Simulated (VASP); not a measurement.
# ZnIn2O4 (Fd-3m) in VASP: further runs

ZnIn2O4 is run at these levels: r2SCAN; tasks: single point.

All numbers are computed with VASP 6.6.1; they aren't measurements. Logs are shortened: lines on timing, memory, paths and dates and some standing lists are left out, and cuts for length are marked.

## Step 1: The cell of the first run

The structure is cubic, space group Fd-3m (No. 227). The conventional cell has a = 8.925 Å, b = 8.925 Å, c = 8.925 Å, α = 90.00°, β = 90.00°, γ = 90.00°. Zn (site symmetry -43m) has 4 O at 2.02 Å within 2.7 Å. In (site symmetry -3m) has 6 O at 2.18 Å within 2.9 Å. O (site symmetry 3m) has 1 Zn at 2.02 Å and 3 In at 2.18 Å within 2.7 Å.

## Step 2: Single point, r2SCAN

POSCAR reads:

```
ZnIn2O4
1.0
    0.0000000000      4.4625257217      4.4625257217
    4.4625257217      0.0000000000      4.4625257217
    4.4625257217      4.4625257217      0.0000000000
Zn In O
2 4 8
Direct
    0.2500000000      0.2500000000      0.2500000000
    0.0000000000      0.0000000000      0.0000000000
    0.6250000000      0.6250000000      0.1250000000
    0.6250000000      0.1250000000      0.6250000000
    0.1250000000      0.6250000000      0.6250000000
    0.6250000000      0.6250000000      0.6250000000
    0.3809747984      0.3809747984      0.3809747984
    0.8570756049      0.3809747984      0.3809747984
    0.3809747984      0.8570756049      0.3809747984
    0.3809747984      0.3809747984      0.8570756049
    0.8690252016      0.8690252016      0.3929243951
    0.8690252016      0.3929243951      0.8690252016
    0.8690252016      0.8690252016      0.8690252016
    0.3929243951      0.8690252016      0.8690252016
```

INCAR.step1 reads:

```
SYSTEM = ZnIn2O4
  PREC = Accurate
  ENCUT = 520
  ISMEAR = 0
  SIGMA = 0.02
  LREAL = .FALSE.
  LASPH = .TRUE.
  NELM = 60
  NBANDS = 75
  GGA = PE
  ALGO = Normal
  EDIFF = 1E-4
  LWAVE = .TRUE.
  LCHARG = .FALSE.
```

INCAR.step2 reads:

```
SYSTEM = ZnIn2O4
  PREC = Accurate
  ENCUT = 520
  EDIFF = 1E-6
  ISMEAR = 0
  SIGMA = 0.02
  LREAL = .FALSE.
  LASPH = .TRUE.
  NELM = 60
  ALGO = Normal
  ISIF = 2
  LWAVE = .FALSE.
  LCHARG = .TRUE.
  METAGGA = R2SCAN
  LMIXTAU = .TRUE.
  LELF = .TRUE.
  LVHAR = .TRUE.
  NBANDS = 75
  ISTART = 1
```

KPOINTS reads:

```
regular mesh
0
G
  6 6 6
  0 0 0
```

Potentials or basis: VASP PAW PBE potentials, release 64 (Zn, In_d, O).

Run with:

```sh
$ cat potpaw_PBE.64/Zn/POTCAR potpaw_PBE.64/In_d/POTCAR potpaw_PBE.64/O/POTCAR > POTCAR
$ cp INCAR.step1 INCAR
$ mpirun -np 1 vasp_std > vasp.out
$ cp INCAR.step2 INCAR
$ mpirun -np 1 vasp_std > vasp.out
```

OUTCAR:

```text
SYSTEM = ZnIn2O4
   PREC = Accurate
   ENCUT = 520
   EDIFF = 1E-6
   ISMEAR = 0
   LREAL = .FALSE.
   LASPH = .TRUE.
   NELM = 60
   ISIF = 2
   METAGGA = R2SCAN
   ISTART = 1

 ion  position               nearest neighbor table
   1  0.250  0.250  0.250-   8 2.02   9 2.02  10 2.02   7 2.02
   2  0.000  0.000  0.000-  11 2.02  12 2.02  14 2.02  13 2.02
   3  0.625  0.625  0.125-   7 2.18  13 2.18   9 2.18  12 2.18   8 2.18  14 2.18   6 3.16   4 3.16
                             5 3.16   6 3.16   4 3.16   5 3.16
   4  0.625  0.125  0.625-   7 2.18  13 2.18  10 2.18  11 2.18   8 2.18  14 2.18   6 3.16   3 3.16
                             3 3.16   5 3.16   6 3.16   5 3.16
   5  0.125  0.625  0.625-   7 2.18  13 2.18  10 2.18  11 2.18  12 2.18   9 2.18   6 3.16   3 3.16
                             4 3.16   3 3.16   4 3.16   6 3.16
   6  0.625  0.625  0.625-   8 2.18   9 2.18  10 2.18  11 2.18  12 2.18  14 2.18   3 3.16   4 3.16
                             5 3.16   3 3.16   4 3.16   5 3.16
   7  0.381  0.381  0.381-   1 2.02   3 2.18   4 2.18   5 2.18
   8  0.857  0.381  0.381-   1 2.02   6 2.18   4 2.18   3 2.18
   9  0.381  0.857  0.381-   1 2.02   6 2.18   5 2.18   3 2.18
  10  0.381  0.381  0.857-   1 2.02   6 2.18   5 2.18   4 2.18
  11  0.869  0.869  0.393-   2 2.02   6 2.18   5 2.18   4 2.18
  12  0.869  0.393  0.869-   2 2.02   6 2.18   5 2.18   3 2.18
  13  0.869  0.869  0.869-   2 2.02   3 2.18   4 2.18   5 2.18
  14  0.393  0.869  0.869-   2 2.02   6 2.18   4 2.18   3 2.18

  LATTYP: Found a face centered cubic cell.
 ALAT       =     8.9250514434

  Lattice vectors:

 A1 = (   0.0000000000,   4.4625257217,   4.4625257217)
 A2 = (   4.4625257217,   0.0000000000,   4.4625257217)
 A3 = (   4.4625257217,   4.4625257217,   0.0000000000)

Analysis of symmetry for initial positions (statically):
=====================================================================
 Subroutine PRICEL returns:
 Original cell was already a primitive cell.

 Routine SETGRP: Setting up the symmetry group for a
 face centered cubic supercell.

 Subroutine GETGRP returns: Found 48 space group operations
 (whereof 24 operations were pure point group operations)
 out of a pool of 48 trial point group operations.

The static configuration has the point symmetry T_d .
 The point group associated with its full space group is O_h .

Analysis of symmetry for dynamics (positions and initial velocities):
=====================================================================
 Subroutine PRICEL returns:
 Original cell was already a primitive cell.

 Routine SETGRP: Setting up the symmetry group for a
 face centered cubic supercell.

 Subroutine GETGRP returns: Found 48 space group operations
 (whereof 24 operations were pure point group operations)
 out of a pool of 48 trial point group operations.

The dynamic configuration has the point symmetry T_d .
 The point group associated with its full space group is O_h .

 Subroutine INISYM returns: Found 48 space group operations
 (whereof 24 operations are pure point group operations),
 and found     1 'primitive' translations

----------------------------------------------------------------------------------------

                                     Primitive cell

  volume of cell :     177.7347

  direct lattice vectors                    reciprocal lattice vectors
     0.000000000  4.462525722  4.462525722    -0.112044172  0.112044172  0.112044172
     4.462525722  0.000000000  4.462525722     0.112044172 -0.112044172  0.112044172
     4.462525722  4.462525722  0.000000000     0.112044172  0.112044172 -0.112044172

  length of vectors
     6.310964398  6.310964398  6.310964398     0.194066199  0.194066199  0.194066199

  position of ions in fractional coordinates (direct lattice)
     0.250000000  0.250000000  0.250000000
     0.000000000  0.000000000  0.000000000
     0.625000000  0.625000000  0.125000000
     0.625000000  0.125000000  0.625000000
     0.125000000  0.625000000  0.625000000
     0.625000000  0.625000000  0.625000000
     0.380974798  0.380974798  0.380974798
     0.857075605  0.380974798  0.380974798
     0.380974798  0.857075605  0.380974798
     0.380974798  0.380974798  0.857075605
     0.869025202  0.869025202  0.392924395
     0.869025202  0.392924395  0.869025202
     0.869025202  0.869025202  0.869025202
     0.392924395  0.869025202  0.869025202

  ion indices of the primitive-cell ions
   primitive index   ion index
                 1           1
                 2           2
                 3           3
                 4           4
                 5           5
                 6           6
                 7           7
                 8           8
                 9           9
                10          10
                11          11
                12          12
                13          13
                14          14

----------------------------------------------------------------------------------------

 KPOINTS: regular mesh

Automatic generation of k-mesh.
 Grid dimensions read from file:
 generate k-points for:    6    6    6

 Generating k-lattice:

  Cartesian coordinates                     Fractional coordinates (reciprocal lattice)
    -0.018674029  0.018674029  0.018674029     0.166666667  0.000000000  0.000000000
     0.018674029 -0.018674029  0.018674029     0.000000000  0.166666667  0.000000000
     0.018674029  0.018674029 -0.018674029     0.000000000  0.000000000  0.166666667

  Length of vectors
     0.032344366  0.032344366  0.032344366

  Shift w.r.t. Gamma in fractional coordinates (k-lattice)
     0.000000000  0.000000000  0.000000000

 Subroutine IBZKPT returns following result:
 ===========================================

 Found     16 irreducible k-points:

 Following reciprocal coordinates:
            Coordinates               Weight
  0.000000  0.000000  0.000000      1.000000
  0.166667  0.000000  0.000000      8.000000
  0.333333  0.000000  0.000000      8.000000
  0.500000  0.000000  0.000000      4.000000
  0.166667  0.166667  0.000000      6.000000
  0.333333  0.166667  0.000000     24.000000
[... 8 lines left out ...]
 -0.333333  0.333333  0.166667     24.000000
 -0.333333  0.500000  0.166667     12.000000
   k-points           NKPTS =     16   k-points in BZ     NKDIM =     16   number of bands    NBANDS=     75
   number of dos      NEDOS =    301   number of ions     NIONS =     14
   total plane-waves  NPLWV = 110592
   dimension x,y,z NGX =    48 NGY =   48 NGZ =   48
   dimension x,y,z NGXF=    96 NGYF=   96 NGZF=   96
   ions per type =               2   4   8
   NGX,Y,Z   is equivalent  to a cutoff of  12.64, 12.64, 12.64 a.u.
   NGXF,Y,Z  is equivalent  to a cutoff of  25.29, 25.29, 25.29 a.u.
 SYSTEM =  ZnIn2O4
   PREC   = accura    normal or accurate (medium, high low for compatibility)
   ISTART =      1    job   : 0-new  1-cont  2-samecut
   ICHARG =      0    charge: 1-file 2-atom 10-const
   ISPIN  =      1    spin polarized calculation?
   LNONCOLLINEAR =      F non collinear calculations
   LSORBIT =      F    spin-orbit coupling
   LASPH  =      T    aspherical Exc in radial PAW
   ENCUT  =  520.0 eV  38.22 Ry    6.18 a.u.  11.73 11.73 11.73*2*pi/ulx,y,z
   NELM   =     60;   NELMIN=  2; NELMDL=  0     # of ELM steps
   EDIFF  = 0.1E-05   stopping-criterion for ELM
   LREAL  =      F    real-space projection
   EDIFFG = 0.1E-04   stopping-criterion for IOM
   NSW    =      0    number of steps for IOM
   IBRION =     -1    ionic relax: 0-MD 1-quasi-New 2-CG
   NFREE  =      0    steps in history (QN), initial steepest desc. (CG)
   ISIF   =      2    stress and relaxation
   ISYM   =      2    0-nonsym 1-usesym 2-fastsym
   POTIM  = 0.5000    time-step for ionic-motion
   TEBEG  =    0.0;   TEEND  =   0.0 temperature during run
   PSTRESS=    0.0 pullay stress
   NELECT =     124.0000    total number of electrons
   NUPDOWN=      -1.0000    fix difference up-down
   EMIN   =  10.00;   EMAX   =-10.00  energy-range for DOS
   EFERMI =   0.00;   METHOD = LEGACY
   ISMEAR =     0;   SIGMA  =   0.02  broadening in eV -4-tet -1-fermi 0-gaus
   EFERMI_NEDOS =   21; number of points for ismear=-14 and -15
   IALGO  =     38    algorithm
   IMIX   =      4    mixing-type and parameters
     AMIX     =   0.40;   BMIX     =  1.00
     AMIX_MAG =   1.60;   BMIX_MAG =  1.00
  volume/ion in A,a.u.               =      12.70        85.67
  Fermi-wavevector in a.u.,A,eV,Ry     =   1.451971  2.743828 28.684079  2.108220
  Thomas-Fermi vector in A             =   2.569407
   LORBIT       =      0    0 simple, 1 ext, 2 COOP (PROOUT), +10 PAW based schemes
   METAGGA = R2SCAN    functional components
   LHFCALC =     F    Hartree Fock is set to
   AEXX    =    0.0000 exact exchange contribution
   IVDW    =     0    specifies the selected vdW correction
   LEPSILON=     F    determine dielectric tensor
   LRPA    =     F    only Hartree local field effects (RPA)
 non-spin polarized calculation
 Gauss-broadening in eV      SIGMA  =   0.02
  energy-cutoff  :      520.00
  volume of cell :      177.73
 maximum number of plane-waves:      4813
   NGX = 23   NGY = 23   NGZ = 23

 number of electron     123.9999981 magnetization

 Free energy of the ion-electron system (eV)
  ---------------------------------------------------
  ext. energy  EPLUGINS =         0.00000000
  ---------------------------------------------------
  free energy    TOTEN  =      -180.51781084 eV

  energy without entropy =     -180.51781084  energy(sigma->0) =     -180.51781084

 E-fermi :   3.7992     XC(G=0): -11.7016

 val. band max:        3.6657655969   @ k =   0.5000   0.0000   0.0000
 cond. band min:       5.5920079674   @ k =   0.0000   0.0000   0.0000
 fundamental gap:      1.9262423705
 Fermi energy:         3.7992480842

 k-point     1 :       0.0000    0.0000    0.0000
  band No.  band energies     occupation
      1     -14.9313      2.00000
      2     -14.2882      2.00000
      3     -14.2882      2.00000
      4     -14.2882      2.00000
      5     -13.9509      2.00000
      6     -13.8015      2.00000
[... 66 lines left out ...]
     73      13.8986      0.00000
     74      13.8986      0.00000

 k-point     2 :       0.1667    0.0000    0.0000
  band No.  band energies     occupation
      1     -14.8763      2.00000
      2     -14.2959      2.00000
      3     -14.2646      2.00000
      4     -14.2646      2.00000
      5     -13.9862      2.00000
      6     -13.8319      2.00000
[... 66 lines left out ...]
     73      13.8321      0.00000
     74      13.9641      0.00000

 k-point     3 :       0.3333    0.0000    0.0000
  band No.  band energies     occupation
      1     -14.7329      2.00000
      2     -14.3084      2.00000
      3     -14.2036      2.00000
      4     -14.2036      2.00000
      5     -14.1335      2.00000
      6     -13.9064      2.00000
[... 990 lines left out ...]
     73      13.9273      0.00000
     74      14.1002      0.00000

 k-point    16 :      -0.3333    0.5000    0.1667
  band No.  band energies     occupation
      1     -14.4122      2.00000
      2     -14.4122      2.00000
      3     -14.1917      2.00000
      4     -14.1917      2.00000
      5     -14.0568      2.00000
      6     -14.0568      2.00000
[... 66 lines left out ...]
     73      14.1180      0.00000
     74      14.1180      0.00000
 [bands above 74 left out]

------------------------ aborting loop because EDIFF is reached ----------------------------------------

  FORCE on cell =-STRESS in cart. coord.  units (eV):
  Direction    XX          YY          ZZ          XY          YZ          ZX
  --------------------------------------------------------------------------------------
  -------------------------------------------------------------------------------------
  Total        1.1443266      1.1443266      1.1443266      0.0000000     -0.0000000      0.0000000
  in kB       10.3154551     10.3154551     10.3154551      0.0000000     -0.0000000      0.0000000
  external PRESSURE =      10.3154551 kB  Pullay stress =       0.0000000 kB

 VOLUME and BASIS-vectors are now :
 -----------------------------------------------------------------------------
  energy-cutoff  :      520.00
  volume of cell :      177.73
      direct lattice vectors                 reciprocal lattice vectors
     0.000000000  4.462525722  4.462525722    -0.112044172  0.112044172  0.112044172
     4.462525722  0.000000000  4.462525722     0.112044172 -0.112044172  0.112044172
     4.462525722  4.462525722  0.000000000     0.112044172  0.112044172 -0.112044172

 POSITION                                       TOTAL-FORCE (eV/Angst)
 -----------------------------------------------------------------------------------
      2.23126      2.23126      2.23126         0.000000      0.000000      0.000000
      0.00000      0.00000      0.00000         0.000000      0.000000      0.000000
      3.34689      3.34689      5.57816         0.000000      0.000000      0.000000
      3.34689      5.57816      3.34689         0.000000      0.000000      0.000000
      5.57816      3.34689      3.34689         0.000000      0.000000      0.000000
      5.57816      5.57816      5.57816         0.000000      0.000000      0.000000
      3.40022      3.40022      3.40022        -0.029260     -0.029260     -0.029260
      3.40022      5.52483      5.52483        -0.029260      0.029260      0.029260
      5.52483      3.40022      5.52483         0.029260     -0.029260      0.029260
      5.52483      5.52483      3.40022         0.029260      0.029260     -0.029260
      5.63148      5.63148      7.75609        -0.029260     -0.029260      0.029260
      5.63148      7.75609      5.63148        -0.029260      0.029260     -0.029260
      7.75609      7.75609      7.75609         0.029260      0.029260      0.029260
      7.75609      5.63148      5.63148         0.029260     -0.029260     -0.029260
 -----------------------------------------------------------------------------------
    total drift:                               -0.000000     -0.000000     -0.000000

  FREE ENERGIE OF THE ION-ELECTRON SYSTEM (eV)
  ---------------------------------------------------
  free  energy   TOTEN  =      -180.5178108413 eV

  energy  without entropy=     -180.5178108413  energy(sigma->0) =     -180.51781084
```

Run time: 8.1 min. Hardware: 1 thread of Intel Xeon 6975P-C (Granite Rapids), shared host; peak memory 0.45 GiB.

Results:

```yaml
Free_energy: -180.5178 eV
Pressure: 1.0 GPa
Largest_force: 0.051 eV/Å
Band_gap_on_the_k_mesh: 1.93 eV (least direct gap 1.94 eV)
```

Forces on the atoms (eV/Å):
```
Zn   0.000  0.000  0.000
Zn   0.000  0.000  0.000
In   0.000  0.000  0.000
In   0.000  0.000  0.000
In   0.000  0.000  0.000
In   0.000  0.000  0.000
O   -0.029 -0.029 -0.029
O   -0.029  0.029  0.029
O    0.029 -0.029  0.029
O    0.029  0.029 -0.029
O   -0.029 -0.029  0.029
O   -0.029  0.029 -0.029
O    0.029  0.029  0.029
O    0.029 -0.029 -0.029
```

Caveat: the PAW data sets were made with another functional, which shifts forces and pressure a little; spin-orbit coupling is left out, which moves the levels of the heavy elements. A k mesh can miss the band edges.

[end of part 1 of 2]
